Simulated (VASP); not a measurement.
# CaBr2: NMR shieldings, part 2 of 3

Aim: NMR shielding tensors and field gradients of CaBr2. The cell is of the rutile type, one of the forms listed for this formula. The start is a computed cell from the Materials Project.

VASP 6.6.1, plane waves and PAW; the level of theory is named at each step.

So far. Step 2 (Ground state): The cell has a gap of 4.16 eV on this mesh and a pressure of -2.4 GPa, which holds the misfit of the given cell and coordinates with this functional, and any error of cutoff, mesh and data sets. Spin-orbit coupling is left out, which can shift or reorder these edges. Forces of up to 0.073 eV/Å remain in these settings, with PBE data sets under LDA.

**3. Shielding tensors**

This step: chemical shifts by linear response (GIPAW), LDA; plane waves and PAW (Br, Ca_sv) (VASP 6.6.1).

LCHIMAG computes the induced currents by linear response. It needs tightly converged orbitals and a cutoff well above the default; LEFG adds the field gradients at no cost.

INCAR

```
SYSTEM = CaBr2
PREC = Accurate
ENCUT = 380
EDIFF = 1E-09
NELM = 100
ISMEAR = 0
SIGMA = 0.01
LREAL = .FALSE.
ALGO = Normal
GGA = CA
NBANDS = 30
LWAVE = .FALSE.
LCHARG = .FALSE.
KPAR = 4
LCHIMAG = .TRUE.
LEFG = .TRUE.
DQ = 0.001
ICHIBARE = 1
LNMR_SYM_RED = .TRUE.
```

POSCAR

```
CaBr2
1.0
    6.8081247400      0.0000000000      0.0000000000
    0.0000000000      6.8081247400      0.0000000000
    0.0000000000      0.0000000000      4.3798669300
Br Ca
4 2
Direct
    0.1977190200      0.8022809800      0.5000000000
    0.3022809800      0.3022809800      0.0000000000
    0.6977190200      0.6977190200      0.0000000000
    0.8022809800      0.1977190200      0.5000000000
    0.5000000000      0.5000000000      0.5000000000
    0.0000000000      0.0000000000      0.0000000000
```

KPOINTS

```
Automatic mesh
0
Gamma
4 4 6
0 0 0
```

PAW data sets: Br and Ca_sv (LDA family, release 64).

Command:

```
$ mpirun -np 4 vasp_std
```

Output:

```text
[banner, memory and clock lines left out]
running    4 mpi-ranks, on    1 nodes
 distrk:  each k-point on    1 cores,    4 groups
 distr:  one band on    1 cores,    1 groups

 POSCAR found type information on POSCAR BrCa
 POSCAR found :  2 types and       6 ions
 LDA part: xc-table for (Slater(with rela. corr.)+CA(PZ))
 , standard interpolation
 POSCAR, INCAR and KPOINTS ok, starting setup
 FFT: planning ... GRIDC
 FFT: planning ... GRID_SOFT
 FFT: planning ... GRID
 WAVECAR not read
 entering main loop
       N       E                     dE             d eps       ncg     rms          rms(c)
DAV:   1     0.352579549221E+03    0.35258E+03   -0.18223E+04  1488   0.110E+03
DAV:   2     0.280109301769E+01   -0.34978E+03   -0.34097E+03  1946   0.296E+02
DAV:   3    -0.242292787503E+02   -0.27030E+02   -0.26935E+02  2108   0.766E+01
DAV:   4    -0.253487974857E+02   -0.11195E+01   -0.11176E+01  2352   0.148E+01
DAV:   5    -0.253898329472E+02   -0.41035E-01   -0.41027E-01  2066   0.187E+00    0.608E+00
DAV:   6    -0.251337099423E+02    0.25612E+00   -0.52608E-01  1736   0.280E+00    0.370E+00
DAV:   7    -0.250929674051E+02    0.40743E-01   -0.30426E-01  1906   0.248E+00    0.804E-01
DAV:   8    -0.250914000244E+02    0.15674E-02   -0.33347E-02  1944   0.782E-01    0.126E-01
DAV:   9    -0.250917603135E+02   -0.36029E-03   -0.21594E-03  2398   0.187E-01    0.672E-02
DAV:  10    -0.250918389991E+02   -0.78686E-04   -0.17843E-04  2162   0.547E-02    0.147E-02
DAV:  11    -0.250918431800E+02   -0.41809E-05   -0.21798E-05  1894   0.282E-02    0.805E-03
DAV:  12    -0.250918436658E+02   -0.48582E-06   -0.21352E-06  2362   0.597E-03    0.234E-03
DAV:  13    -0.250918437573E+02   -0.91452E-07   -0.31642E-07  1866   0.366E-03    0.821E-04
DAV:  14    -0.250918437754E+02   -0.18144E-07   -0.25527E-08  2090   0.851E-04    0.307E-04
DAV:  15    -0.250918437762E+02   -0.80581E-09   -0.15376E-09  1322   0.220E-04
ion   1
     0.0000000     1.0239989     0.0000000    -0.3340514    -0.0000000     0.0000000
     0.0000501     1.0239989     0.0000000    -0.3340514    -0.0000000     0.0000000
     0.0000689     1.0239989     0.0000000    -0.3340514    -0.0000000     0.0000000
     0.0000949     1.0239989     0.0000000    -0.3340514    -0.0000000     0.0000000
     0.0001307     1.0239988     0.0000000    -0.3340513    -0.0000000     0.0000000

     0.0000000    93.5867307     0.0000000   -23.8449280     0.0000000     0.0000000
     0.0000501    93.5824488     0.0000000   -23.8438284     0.0000000     0.0000000
     0.0000689    93.5800734     0.0000000   -23.8432171     0.0000000     0.0000000
     0.0000949    93.5762382     0.0000000   -23.8422295     0.0000000     0.0000000
     0.0001307    93.5700767     0.0000000   -23.8406415     0.0000000     0.0000000

ion   2
     0.0000000    -1.0239989    -0.0000000    -0.3340514    -0.0000000     0.0000000
     0.0000501    -1.0239989    -0.0000000    -0.3340514    -0.0000000     0.0000000
     0.0000689    -1.0239989    -0.0000000    -0.3340514    -0.0000000     0.0000000
     0.0000949    -1.0239989    -0.0000000    -0.3340514    -0.0000000     0.0000000
     0.0001307    -1.0239988    -0.0000000    -0.3340513    -0.0000000     0.0000000

     0.0000000   -93.5867307    -0.0000000   -23.8449280    -0.0000000     0.0000000
     0.0000501   -93.5824488    -0.0000000   -23.8438284    -0.0000000     0.0000000
     0.0000689   -93.5800734    -0.0000000   -23.8432171    -0.0000000     0.0000000
     0.0000949   -93.5762382    -0.0000000   -23.8422295    -0.0000000     0.0000000
     0.0001307   -93.5700767    -0.0000000   -23.8406415    -0.0000000     0.0000000

ion   3
     0.0000000    -1.0239989    -0.0000000    -0.3340514    -0.0000000     0.0000000
     0.0000501    -1.0239989    -0.0000000    -0.3340514    -0.0000000     0.0000000
     0.0000689    -1.0239989    -0.0000000    -0.3340514    -0.0000000     0.0000000
     0.0000949    -1.0239989    -0.0000000    -0.3340514    -0.0000000     0.0000000
     0.0001307    -1.0239988    -0.0000000    -0.3340513    -0.0000000     0.0000000

     0.0000000   -93.5867307    -0.0000000   -23.8449280    -0.0000000     0.0000000
     0.0000501   -93.5824488    -0.0000000   -23.8438284    -0.0000000     0.0000000
     0.0000689   -93.5800734    -0.0000000   -23.8432171    -0.0000000     0.0000000
     0.0000949   -93.5762382    -0.0000000   -23.8422295    -0.0000000     0.0000000
     0.0001307   -93.5700767    -0.0000000   -23.8406415    -0.0000000     0.0000000

ion   4
     0.0000000     1.0239989     0.0000000    -0.3340514    -0.0000000     0.0000000
     0.0000501     1.0239989     0.0000000    -0.3340514    -0.0000000     0.0000000
     0.0000689     1.0239989     0.0000000    -0.3340514    -0.0000000     0.0000000
     0.0000949     1.0239989     0.0000000    -0.3340514    -0.0000000     0.0000000
     0.0001307     1.0239988     0.0000000    -0.3340513    -0.0000000     0.0000000

     0.0000000    93.5867307     0.0000000   -23.8449280     0.0000000     0.0000000
     0.0000501    93.5824488     0.0000000   -23.8438284     0.0000000     0.0000000
     0.0000689    93.5800734     0.0000000   -23.8432171     0.0000000     0.0000000
     0.0000949    93.5762382     0.0000000   -23.8422295     0.0000000     0.0000000
     0.0001307    93.5700767     0.0000000   -23.8406415     0.0000000     0.0000000

ion   5
     0.0000000    -0.0333751     0.0000000    -0.0995700     0.0000000     0.0000000
     0.0000398    -0.0333751     0.0000000    -0.0995699     0.0000000     0.0000000
     0.0000548    -0.0333751     0.0000000    -0.0995699     0.0000000     0.0000000
     0.0000754    -0.0333751     0.0000000    -0.0995699     0.0000000     0.0000000
     0.0001039    -0.0333751     0.0000000    -0.0995699     0.0000000     0.0000000

     0.0000000    -0.4753150     0.0000000     5.0241885     0.0000000     0.0000000
     0.0000398    -0.4753131     0.0000000     5.0241619     0.0000000     0.0000000
     0.0000548    -0.4753120     0.0000000     5.0241464     0.0000000     0.0000000
     0.0000754    -0.4753103     0.0000000     5.0241210     0.0000000     0.0000000
     0.0001039    -0.4753075     0.0000000     5.0240797     0.0000000     0.0000000

ion   6
     0.0000000     0.0333751     0.0000000    -0.0995700     0.0000000    -0.0000000
     0.0000398     0.0333751     0.0000000    -0.0995699     0.0000000    -0.0000000
     0.0000548     0.0333751     0.0000000    -0.0995699     0.0000000    -0.0000000
     0.0000754     0.0333751     0.0000000    -0.0995699     0.0000000    -0.0000000
     0.0001039     0.0333751     0.0000000    -0.0995699     0.0000000    -0.0000000

[...]
RMM:   3    -0.179664152355E+03   -0.52420E+00   -0.15268E+00  2787   0.381E+00
RMM:   4    -0.179706351642E+03   -0.42199E-01   -0.16785E-01  2836   0.103E+00
RMM:   5    -0.179708922672E+03   -0.25710E-02   -0.86385E-03  2835   0.230E-01
RMM:   6    -0.179709116543E+03   -0.19387E-03   -0.65728E-04  2909   0.576E-02
RMM:   7    -0.179709131547E+03   -0.15003E-04   -0.54068E-05  2867   0.147E-02
RMM:   8    -0.179709132698E+03   -0.11515E-05   -0.41348E-06  2772   0.399E-03
RMM:   9    -0.179709132785E+03   -0.86296E-07   -0.27148E-07  2248   0.104E-03
RMM:  10    -0.179709132792E+03   -0.72648E-08   -0.27880E-08  1801   0.304E-04
RMM:  11    -0.179709132792E+03   -0.60135E-09   -0.18786E-09  1348   0.107E-04
BDIR= 3  IDIR= 1  IQ=  0
DAV:   1    -0.112595989935E+04   -0.11260E+04   -0.36580E-10  1152   0.125E-04
DAV:   2    -0.112595989935E+04    0.76852E-10   -0.12205E-10  1152   0.584E-05
       N       E                     dE             d eps       ncg     rms
RMM:   1    -0.172746255491E+03   -0.17275E+03   -0.36248E+02  1973   0.100E+02
RMM:   2    -0.179120627701E+03   -0.63744E+01   -0.24633E+01  2650   0.149E+01
RMM:   3    -0.179643829248E+03   -0.52320E+00   -0.15235E+00  2789   0.381E+00
RMM:   4    -0.179685899351E+03   -0.42070E-01   -0.16734E-01  2804   0.102E+00
RMM:   5    -0.179688459897E+03   -0.25605E-02   -0.85925E-03  2779   0.230E-01
RMM:   6    -0.179688652753E+03   -0.19286E-03   -0.65500E-04  2837   0.575E-02
RMM:   7    -0.179688667696E+03   -0.14943E-04   -0.53738E-05  2746   0.146E-02
RMM:   8    -0.179688668835E+03   -0.11395E-05   -0.40906E-06  2628   0.396E-03
RMM:   9    -0.179688668922E+03   -0.86515E-07   -0.26943E-07  2154   0.104E-03
RMM:  10    -0.179688668929E+03   -0.72560E-08   -0.27679E-08  1746   0.303E-04
RMM:  11    -0.179688668930E+03   -0.59634E-09   -0.18373E-09  1312   0.106E-04
BDIR= 3  IDIR= 1  IQ=  1
DAV:   1    -0.112596037434E+04   -0.11260E+04   -0.51357E-02  1650   0.117E+00
DAV:   2    -0.112596076521E+04   -0.39087E-03   -0.39087E-03  1882   0.304E-01
DAV:   3    -0.112596077857E+04   -0.13366E-04   -0.13366E-04  2350   0.443E-02
DAV:   4    -0.112596077875E+04   -0.18191E-06   -0.18193E-06  1984   0.516E-03
DAV:   5    -0.112596077876E+04   -0.75142E-08   -0.75298E-08  2082   0.797E-04
DAV:   6    -0.112596077876E+04   -0.30695E-09   -0.27721E-09  1408   0.135E-04
       N       E                     dE             d eps       ncg     rms
RMM:   1    -0.172731276211E+03   -0.17273E+03   -0.36247E+02  1971   0.100E+02
RMM:   2    -0.179094994065E+03   -0.63637E+01   -0.24555E+01  2647   0.149E+01
RMM:   3    -0.179621004105E+03   -0.52601E+00   -0.15295E+00  2787   0.382E+00
RMM:   4    -0.179663487718E+03   -0.42484E-01   -0.16702E-01  2831   0.102E+00
RMM:   5    -0.179666046990E+03   -0.25593E-02   -0.85248E-03  2835   0.230E-01
RMM:   6    -0.179666238018E+03   -0.19103E-03   -0.64813E-04  2908   0.573E-02
RMM:   7    -0.179666252862E+03   -0.14844E-04   -0.53462E-05  2867   0.146E-02
RMM:   8    -0.179666253993E+03   -0.11310E-05   -0.40546E-06  2764   0.396E-03
RMM:   9    -0.179666254078E+03   -0.84668E-07   -0.26491E-07  2247   0.103E-03
RMM:  10    -0.179666254085E+03   -0.71002E-08   -0.27143E-08  1799   0.301E-04
RMM:  11    -0.179666254085E+03   -0.58074E-09   -0.17948E-09  1343   0.106E-04
BDIR= 3  IDIR= 2  IQ= -1
DAV:   1    -0.112596268143E+04   -0.11260E+04   -0.50990E-02  1650   0.117E+00
DAV:   2    -0.112596307463E+04   -0.39319E-03   -0.39319E-03  1846   0.306E-01
DAV:   3    -0.112596309855E+04   -0.23920E-04   -0.23920E-04  2420   0.556E-02
DAV:   4    -0.112596309880E+04   -0.25054E-06   -0.25044E-06  1966   0.585E-03
DAV:   5    -0.112596309881E+04   -0.11656E-07   -0.11646E-07  1950   0.752E-04
DAV:   6    -0.112596309881E+04   -0.12983E-09   -0.15774E-09  1282   0.132E-04
       N       E                     dE             d eps       ncg     rms
RMM:   1    -0.173688453464E+03   -0.17369E+03   -0.36712E+02  1995   0.101E+02
RMM:   2    -0.180056507020E+03   -0.63681E+01   -0.24920E+01  2677   0.149E+01
RMM:   3    -0.180547865484E+03   -0.49136E+00   -0.15152E+00  2813   0.375E+00
RMM:   4    -0.180588775302E+03   -0.40910E-01   -0.15940E-01  2813   0.986E-01
RMM:   5    -0.180591231056E+03   -0.24558E-02   -0.83694E-03  2847   0.224E-01
RMM:   6    -0.180591417234E+03   -0.18618E-03   -0.64138E-04  2884   0.561E-02
RMM:   7    -0.180591432176E+03   -0.14942E-04   -0.57731E-05  2861   0.146E-02
RMM:   8    -0.180591433288E+03   -0.11117E-05   -0.37147E-06  2747   0.384E-03
RMM:   9    -0.180591433375E+03   -0.87550E-07   -0.31709E-07  2269   0.106E-03
RMM:  10    -0.180591433382E+03   -0.66292E-08   -0.23664E-08  1801   0.292E-04
RMM:  11    -0.180591433383E+03   -0.55789E-09   -0.18967E-09  1332   0.106E-04
BDIR= 3  IDIR= 2  IQ=  0
DAV:   1    -0.112595989935E+04   -0.11260E+04   -0.36573E-10  1152   0.125E-04
DAV:   2    -0.112595989935E+04    0.55707E-10   -0.11676E-10  1152   0.584E-05
       N       E                     dE             d eps       ncg     rms
RMM:   1    -0.173704488073E+03   -0.17370E+03   -0.36723E+02  1995   0.101E+02
RMM:   2    -0.180081620947E+03   -0.63771E+01   -0.24988E+01  2679   0.149E+01
RMM:   3    -0.180569517223E+03   -0.48790E+00   -0.14871E+00  2811   0.373E+00
RMM:   4    -0.180610300889E+03   -0.40784E-01   -0.16106E-01  2788   0.990E-01
RMM:   5    -0.180612767859E+03   -0.24670E-02   -0.83566E-03  2795   0.224E-01
RMM:   6    -0.180612953890E+03   -0.18603E-03   -0.64210E-04  2817   0.561E-02
RMM:   7    -0.180612968833E+03   -0.14944E-04   -0.57585E-05  2742   0.145E-02
RMM:   8    -0.180612969939E+03   -0.11056E-05   -0.36853E-06  2617   0.381E-03
RMM:   9    -0.180612970027E+03   -0.88381E-07   -0.31741E-07  2181   0.106E-03
RMM:  10    -0.180612970034E+03   -0.67061E-08   -0.23808E-08  1737   0.293E-04
RMM:  11    -0.180612970035E+03   -0.56127E-09   -0.18866E-09  1298   0.106E-04
BDIR= 3  IDIR= 2  IQ=  1
DAV:   1    -0.112595624551E+04   -0.11260E+04   -0.51000E-02  1650   0.117E+00
DAV:   2    -0.112595663808E+04   -0.39257E-03   -0.39257E-03  1830   0.306E-01
DAV:   3    -0.112595666286E+04   -0.24781E-04   -0.24781E-04  2460   0.564E-02
DAV:   4    -0.112595666307E+04   -0.20833E-06   -0.20843E-06  1926   0.555E-03
DAV:   5    -0.112595666308E+04   -0.12114E-07   -0.12130E-07  1966   0.782E-04
DAV:   6    -0.112595666308E+04   -0.19645E-09   -0.19445E-09  1306   0.139E-04
       N       E                     dE             d eps       ncg     rms
RMM:   1    -0.173718053507E+03   -0.17372E+03   -0.36738E+02  1995   0.101E+02
RMM:   2    -0.180100469817E+03   -0.63824E+01   -0.25016E+01  2678   0.149E+01
RMM:   3    -0.180589059371E+03   -0.48859E+00   -0.14891E+00  2810   0.373E+00
RMM:   4    -0.180629908659E+03   -0.40849E-01   -0.16135E-01  2819   0.991E-01
RMM:   5    -0.180632382349E+03   -0.24737E-02   -0.83690E-03  2844   0.225E-01
RMM:   6    -0.180632568882E+03   -0.18653E-03   -0.64439E-04  2891   0.562E-02
RMM:   7    -0.180632583918E+03   -0.15036E-04   -0.58052E-05  2862   0.146E-02
RMM:   8    -0.180632585032E+03   -0.11143E-05   -0.37171E-06  2756   0.384E-03
RMM:   9    -0.180632585120E+03   -0.87968E-07   -0.31876E-07  2265   0.106E-03
RMM:  10    -0.180632585127E+03   -0.66348E-08   -0.23599E-08  1794   0.292E-04
RMM:  11    -0.180632585127E+03   -0.55738E-09   -0.19023E-09  1334   0.105E-04
       N       E                     dE             d eps       ncg     rms
RLQ:   1    -0.257508729034E+01   -0.25751E+01   -0.36701E+01  2090   0.287E+01
RLQ:   2    -0.261645126812E+01   -0.41364E-01   -0.12904E-01  2473   0.115E+00
RLQ:   3    -0.261908589059E+01   -0.26346E-02   -0.62055E-03  2538   0.198E-01
RLQ:   4    -0.261925331620E+01   -0.16743E-03   -0.60097E-04  2600   0.508E-02
RLQ:   5    -0.261926587380E+01   -0.12558E-04   -0.40348E-05  2531   0.124E-02
RLQ:   6    -0.261926675993E+01   -0.88613E-06   -0.31625E-06  2263   0.309E-03
RLQ:   7    -0.261926682855E+01   -0.68613E-07   -0.23112E-07  1903   0.869E-04
RLQ:   8    -0.261926683388E+01   -0.53313E-08   -0.20670E-08  1499   0.249E-04
RLQ:   9    -0.261926683434E+01   -0.46217E-09   -0.14490E-09  1184   0.995E-05
```

Elapsed: 15 min, on 4 MPI ranks of AMD EPYC 7R43, shared host; peak memory 2.2 GiB.

[end of part 2 of 3]

[Lines on the potential files, build, host, timing and source positions are cut from VASP's logs without a mark.]

[Logs are printed without paths, hosts, clocks, repeated set-up lines and the standing remarks that a program may print on its own settings, such as how far it seeks lower states.]

[Hosts, paths, dates, database ids (printed as entryN), source tags and the programs' standing remarks are cut or masked in the printed files.]
